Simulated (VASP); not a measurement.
# A few sheets of CdCl2: relaxation and electronic structure, part 3 of 3

Aim: model a few sheets of CdCl2 by a slab and find how far its highest filled level lies below the vacuum.

VASP 6.6.1; PBEsol; plane waves and PAW (Cl, Cd).

So far. Step 2 (Relaxing the slab): The run ended after 7 ionic steps, 0.019 eV below its first step, once the forces on the free atoms met EDIFFG = -0.03. Step 3 (Vacuum level and density of states): The vacuum level lies 7.93 eV above the highest filled level at the upper face; both faces agree, as the slab has next to no dipole.

## (4) Tunnelling image, filled states within 1 eV (continued)

Partial charge density in the ca plane at fractional y = 0.333, with atoms of Cl and Cd within 0.2 Å of it. It is the smooth field of the valence electrons, not physical close to the nuclei.

Values in Å⁻³, 6 rows by 16 columns, each cell a mean:
```
0.00 0.00 0.00 0.00 0.00 0.00 0.01 0.02 0.03 0.02 0.02 0.01 0.12 0.24 0.04 0.01
0.00 0.00 0.00 0.00 0.00 0.00 0.00 0.00 0.18 0.11 0.00 0.02 0.33 0.38 0.14 0.00
0.00 0.00 0.00 0.00 0.00 0.00 0.00 0.01 0.14 0.09 0.01 0.01 0.28 0.42 0.11 0.00
0.00 0.00 0.00 0.00 0.00 0.00 0.02 0.03 0.01 0.02 0.03 0.01 0.07 0.13 0.02 0.02
0.00 0.00 0.00 0.00 0.00 0.00 0.04 0.09 0.02 0.04 0.08 0.02 0.01 0.01 0.00 0.05
0.00 0.00 0.00 0.00 0.00 0.00 0.03 0.08 0.02 0.03 0.07 0.02 0.01 0.02 0.01 0.04
```
Columns run along c (16.0 Å, from fractional 0.01 to 0.68 of the cell), rows up along a (3.9 Å). Atoms in or near the plane, at fractional coordinates: Cl at (0.56, 0.67), Cd at (0.38, 0.67).

Shared out to the nearest atoms, the partial charge density (by size) has 91 % on Cl; its largest share on one atom is 23 % (Cl1), and it takes 4 of the 6 atoms to pass 80 %.

Between its 5th and 95th percentile the partial density varies by a factor of 5.6, which sets the contrast of the image.

## (5) Tunnelling image, empty states within 1 eV

A partial density over this window, at constant height above the top atom, is the Tersoff-Hamann picture of a tunnelling image.

File INCAR:

```
SYSTEM = CdCl2
PREC = Normal
ENCUT = 300
EDIFF = 1E-05
NELM = 120
ISMEAR = 0
SIGMA = 0.05
LREAL = .FALSE.
ALGO = Fast
GGA = PS
NBANDS = 42
LWAVE = .FALSE.
LCHARG = .FALSE.
ISTART = 1
LPARD = .TRUE.
NBMOD = -2
EINT = -0.571 0.449
LSEPB = .FALSE.
LSEPK = .FALSE.
```

File POSCAR:

```
CdCl2
1.0
    3.8500000000      0.0000000000      0.0000000000
   -1.9250000000      3.3341978050      0.0000000000
    0.0000000000      0.0000000000     23.7300000000
Cl Cd
4 2
Direct
    0.0000000000      0.0000000000      0.6824942944
    0.6666666670      0.3333333330      0.5632902310
    0.3333333330      0.6666666670      0.4367097690
    0.0000000000      0.0000000000      0.3175057056
    0.3333333330      0.6666666670      0.6227605467
    0.6666666670      0.3333333330      0.3772394533
```

File KPOINTS:

```
Automatic mesh
0
Gamma
9 9 1
0 0 0
```

Potentials, in the order of the species: Cl and Cd (PBE family, release 64).

The run starts from files that an earlier step left in the folder.

On the command line:

```bash
$ mpirun -np 2 vasp_std
```

What it wrote:

```text
 LDA part: xc-table for (Slater+PW92), standard interpolation
 found WAVECAR, reading the header
 POSCAR, INCAR and KPOINTS ok, starting setup
 FFT: planning ... GRIDC
 FFT: planning ... GRID_SOFT
 FFT: planning ... GRID
 reading WAVECAR
 the WAVECAR file was read successfully
Calculating partial charge density.
NDMOD =  -2
Energy range energy from INCAR:   -0.571   0.449
No KPOINTS given: use all of them.

NBMOD is set to  -2
Selected energy range (EINT)   -0.5710   0.4490
Selected all k-points to calculate charge density.
k-point no.    1; bands inside the range    2
  27  28
k-point no.    2; bands inside the range    2
  27  28
k-point no.    3; bands inside the range    0

k-point no.    4; bands inside the range    0

k-point no.    5; bands inside the range    1
  27
k-point no.    6; bands inside the range    1
  27
k-point no.    7; bands inside the range    0

k-point no.    8; bands inside the range    0

k-point no.    9; bands inside the range    0

k-point no.   10; bands inside the range    0

k-point no.   11; bands inside the range    0

k-point no.   12; bands inside the range    0

Finished calculating partial charge density.
VASP will stop now.

[... 3 parts as in an earlier step ...]
```

The job ended after 1.4 s (2 MPI ranks of Intel Xeon 6975P-C (Granite Rapids), shared host; 1.3 s of CPU time).

From OUTCAR (step 5):

```text
   NELECT =      52.0000    total number of electrons

[... 8 parts as in an earlier step ...]

[... 2 further parts left out ...]
```

Local density of states in the window along a and b. Constant height, 2.5 Å above the top atom.

Ten even steps from '0' (1.36 × 1e-4 e/Å³) to '9' (1.99 × 1e-4 e/Å³), each cell a mean:
```
99988765443211000011234567789999
99887654432110000112234567789999
88776543321100000112344567788999
77665432211000000112344567788888
65543321100000000112344556677776
54332211000000000112334455566655
33221100000000000112233444454444
22110000000000000111223333333333
11100000000000000111222222222222
10000000000000000011111111111111
00000000000000000000000000000000
01111111111111000000000000000000
11112222222111100000000000000001
22233333332221110000000000000112
33444444433322110000000000011222
45555555544332110000000000112334
56666666554332110000000011223455
77787776654432110000000112344566
88888877654432110000001223456678
99999887654432110000012334567789
99999887654322100001123345678899
99998876543321100011223456778999
```
Columns: along a (fractional) from 0 to 0.969; rows upwards: along b (fractional) from 0 to 0.969.

Partial charge density in the ca plane at fractional y = 0.333, with atoms of Cl and Cd within 0.2 Å of it. It is the smooth field of the valence electrons, not physical close to the nuclei.

Ten even steps from '0' (-1.63 × 1e-2 Å⁻³) to '9' (4.44 × 1e-2 Å⁻³), each cell a mean:
```
22222222222222222223334444433322223333233333
22222222222222222223344444443322233345422333
22222222222222222233344202443332233349732222
22222222222222222233444102443332233349832222
22222222222222222223344434443322233446432333
22222222222222222223334454433322223333233333
22222222222222222222223333322322222323333332
22222222222222222233322232223332222333444332
22222222222222222233322222223332222333444332
22222222222222222223223333322332222333334332
```
Columns run along c (16.0 Å, from fractional 0.01 to 0.68 of the cell), rows up along a (3.9 Å). Atoms in or near the plane, at fractional coordinates: Cl at (0.56, 0.67), Cd at (0.38, 0.67).

Shared out to the nearest atoms, the partial charge density (by size) has 55 % on Cl; its largest share on one atom is 23 % (Cd6), and it takes 5 of the 6 atoms to pass 80 %.

Between its 5th and 95th percentile the partial density varies by a factor of 1.4, which sets the contrast of the image.

## (6) Derived quantities

This step: slab, PBEsol; plane waves and PAW (VASP 6.6.1).

Derived from the runs above.

Numbers from this step:

```
ionisation potential at the upper face : 7.933 eV
```

## (7) Summary of results

```json
{
 "ionisation potential of the slab": "7.93 eV"
}
```

In words: The ionisation potential is 7.93 eV at both faces. The crystal is layered and no dispersion term is used, so the spacing and binding between its layers, and what hangs on them, are unreliable. The atom that ends on top (Cl) moved inwards by 0.03 Å, counted from the mean of all atoms. Semilocal band edges put the ionisation potential too low and the gap too small. The cell in the plane was kept as given and was not relaxed here. The slab has a gap, so the level below the vacuum is counted from the highest filled level.

[Lines on the potential files, build, host, timing and source positions are cut from VASP's logs without a mark.]

[Logs are printed without paths, hosts, clocks, repeated set-up lines and the standing remarks that a program may print on its own settings, such as how far it seeks lower states.]

[Hosts, paths, dates, database ids (printed as entryN), source tags and the programs' standing remarks are cut or masked in the printed files.]

[In band tables of VASP the shares of atoms and orbitals are scaled to a sum of 1 inside the atoms' spheres.]

[Runs that stopped without an error message from VASP are left out.]
